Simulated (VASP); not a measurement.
# BaZn2As2: input slips in a relaxation and what they do, part 2 of 2

Some relaxations of BaZn2As2 get a fault in the input on purpose. Which of them show, and how? The starting structure is a computed structure from the Materials Project. The first relaxation on each setting starts from this cell expanded by 3 % in volume.

VASP 6.6.1.

Results so far: reference 22.41 Å³ an atom; a leftover external pressure of 100 kbar 19.59 Å³ an atom; one electron too many 28.07 Å³ an atom.

## Step 5: Relaxation with too few electronic steps

Level of this step: PBEsol; plane waves and PAW (Ba_sv, As, Zn) (VASP).

A slip made on purpose: too few electronic steps. Against step 2 the input has NELM = 4 (also changed: NSW).

INCAR

```
SYSTEM = BaZn2As2
PREC = Accurate
ENCUT = 450
EDIFF = 1E-06
NELM = 4
ISMEAR = 1
SIGMA = 0.15
LREAL = .FALSE.
ALGO = Normal
GGA = PS
NBANDS = 28
LORBIT = 11
LWAVE = .FALSE.
LCHARG = .FALSE.
KPAR = 8
IBRION = 2
NSW = 30
ISIF = 3
EDIFFG = -0.006
```

POSCAR

```
BaZn2As2
1.0
    0.0000000000     -4.1482433932      0.0000000000
   -4.1482433932      0.0000000000      0.0000000000
    2.0741216966     -2.0741216966     -6.8784131053
Ba As Zn
1 2 2
Direct
    0.0000000000      0.0000000000      0.0000000000
    0.3613891200      0.6386108800      0.2772217600
    0.6386108800      0.3613891200      0.7227782400
    0.2500000000      0.2500000000      0.5000000000
    0.7500000000      0.7500000000      0.5000000000
```

KPOINTS

```
Automatic mesh
0
Gamma
8 8 8
0 0 0
```

The projector-augmented-wave data sets are Ba_sv, As and Zn (PBE family, release 64).

Run with:

```sh
$ mpirun -np 8 vasp_std
```

Output:

```text
[... set-up lines as in an earlier step ...]
 entering main loop
       N       E                     dE             d eps       ncg     rms          rms(c)
[... 4 cycles as in an earlier step ...]
 -----------------------------------------------------------------------------
|                                                                             |
|           W    W    AA    RRRRR   N    N  II  N    N   GGGG   !!!           |
|           W    W   A  A   R    R  NN   N  II  NN   N  G    G  !!!           |
|           W    W  A    A  R    R  N N  N  II  N N  N  G       !!!           |
|           W WW W  AAAAAA  RRRRR   N  N N  II  N  N N  G  GGG   !            |
|           WW  WW  A    A  R   R   N   NN  II  N   NN  G    G                |
|           W    W  A    A  R    R  N    N  II  N    N   GGGG   !!!           |
|                                                                             |
|     The electronic self-consistency was not achieved in the given           |
|     number of steps (NELM). The forces and other quantities evaluated       |
[...]
|                                                                             |
|     Orbital orthonormalization failed in the inversion of matrix            |
|     LAPACK: Routine ZPOTRF failed! kpoint: 49 spin: 1                       |
|                                                                             |
|     Possible solutions for this issue are:                                  |
|     - Please check whether the atoms are too close to each other.           |
|     - Decreasing POTIM might help during relaxations or MDs.                |
|     - Deleting CHGCAR or WAVECAR if incompatible with the structure.        |
|     - Try calculating without symmetrizing (ISYM = 0 or ISYM = -1).         |
|     - As last resort: using a different PAW for some of the atoms.          |
|                                                                             |
|       ---->  I REFUSE TO CONTINUE WITH THIS SICK JOB ... BYE!!! <----       |
|                                                                             |
 -----------------------------------------------------------------------------

Abort(1) on node <host> (rank 4 in comm 0): application called MPI_Abort(MPI_COMM_WORLD, 1) - process 4
Abort(1) on node <host> (rank 7 in comm 0): application called MPI_Abort(MPI_COMM_WORLD, 1) - process 7
```

The job ended after 42 s (8 MPI ranks of Intel Xeon Platinum 8488C (Sapphire Rapids), shared host).

VASP stopped with this message: “Orbital orthonormalization failed in the inversion of matrix LAPACK: Routine ZPOTRF failed! kpoint: 49 spin: 1”.

## Step 6: Relaxation with a cutoff far too low

A slip made on purpose: a cutoff far too low. Against step 2 the input has PREC = Normal and ENCUT = 150 (also changed: NELM).

INCAR

```
SYSTEM = BaZn2As2
PREC = Normal
ENCUT = 150
EDIFF = 1E-06
NELM = 60
ISMEAR = 1
SIGMA = 0.15
LREAL = .FALSE.
ALGO = Normal
GGA = PS
NBANDS = 28
LORBIT = 11
LWAVE = .FALSE.
LCHARG = .FALSE.
KPAR = 8
IBRION = 2
NSW = 50
ISIF = 3
EDIFFG = -0.006
```

POSCAR is that of step 5.

KPOINTS is that of step 5.

Run with:

```sh
$ mpirun -np 8 vasp_std
```

Output:

```text
[... set-up lines as in an earlier step ...]
 entering main loop
       N       E                     dE             d eps       ncg     rms          rms(c)
DAV:   1     0.114703734232E+03    0.11470E+03   -0.99754E+03  3352   0.565E+02
DAV:   2    -0.721607769682E+01   -0.12192E+03   -0.11912E+03  3760   0.162E+02
DAV:   3    -0.118828592529E+02   -0.46668E+01   -0.46394E+01  3988   0.307E+01
DAV:   4    -0.119539890963E+02   -0.71130E-01   -0.71070E-01  4456   0.350E+00
[...]
DAV:  12    -0.497345946787E+01   -0.14211E-04   -0.11574E-04  3956   0.629E-02    0.101E-02
DAV:  13    -0.497346011915E+01   -0.65129E-06   -0.12517E-05  3772   0.142E-02    0.498E-03
DAV:  14    -0.497346032003E+01   -0.20088E-06   -0.26853E-06  2748   0.768E-03
   1 F= -.49734603E+01 E0= -.49739790E+01  d E =-.497346E+01
[...]
-----------------------------------------------------------------------------
|                                                                             |
|     EEEEEEE  RRRRRR   RRRRRR   OOOOOOO  RRRRRR      ###     ###     ###     |
[...]
|     E        R    R   R    R   O     O  R    R      ###     ###     ###     |
|     EEEEEEE  R     R  R     R  OOOOOOO  R     R     ###     ###     ###     |
|                                                                             |
|     Orbital orthonormalization failed in the inversion of matrix            |
|     LAPACK: Routine ZPOTRF failed! kpoint: 1 spin: 1                        |
|                                                                             |
|     Possible solutions for this issue are:                                  |
|     - Please check whether the atoms are too close to each other.           |
|     - Decreasing POTIM might help during relaxations or MDs.                |
|     - Deleting CHGCAR or WAVECAR if incompatible with the structure.        |
|     - Try calculating without symmetrizing (ISYM = 0 or ISYM = -1).         |
|     - As last resort: using a different PAW for some of the atoms.          |
|                                                                             |
|       ---->  I REFUSE TO CONTINUE WITH THIS SICK JOB ... BYE!!! <----       |
|                                                                             |
 -----------------------------------------------------------------------------

1
1
1
1
1
1
1
1
```

The job ended after 9.6 s (8 MPI ranks).

VASP stopped with this message: “Orbital orthonormalization failed in the inversion of matrix LAPACK: Routine ZPOTRF failed! kpoint: 1 spin: 1”.

## Step 7: The runs compared

```csv
run,ended,volume (Å³/atom),change (%),pressure left (GPa),core minutes
reference,converged,22.407,-,-0.03,23.7
a leftover external pressure of 100 kbar,converged,19.593,-12.56,10.01,46.9
one electron too many,converged,28.067,25.26,-0.01,28.5
too few electronic steps,stopped by VASP,-,-,-,5.6
a cutoff far too low,stopped by VASP,-,-,-,1.28
```

Core minutes are wall time times ranks, summed over the relaxations behind a row (those for a bulk modulus apart), on shared hosts.

## Step 8: Outcome

| Property | Result |
| --- | --- |
| volume of the reference | 22.41 Å³/atom |
| volume against the reference, a leftover external pressure of 100 kbar | -12.56 % |
| volume against the reference, one electron too many | +25.26 % |
| run with too few electronic steps | stopped by VASP |
| run with a cutoff far too low | stopped by VASP |

VASP stopped by itself in the runs with too few electronic steps and a cutoff far too low. Finished, but with signs in the output that stand out against the reference: a leftover external pressure of 100 kbar, with the volume changed by -12.6 % (signs: the Pulay stress that OUTCAR prints, which here is the typed pressure); one electron too many, with the volume changed by +25.3 % (signs: a warning on the charge density and 7.2 GPa at the first ionic step (of the first relaxations, not shown; reference: -2.6 GPa)). The reference was restarted once and the runs with a slip weren't, so their cells may not have settled fully. Further runs on this material are not shown.

[Lines on the potential files, build, host, timing and source positions are cut from VASP's logs without a mark.]

[Logs are printed without paths, hosts, clocks, repeated set-up lines and the standing remarks that a program may print on its own settings, such as how far it seeks lower states.]

[Hosts, paths, dates, database ids (printed as entryN), source tags and the programs' standing remarks are cut or masked in the printed files.]
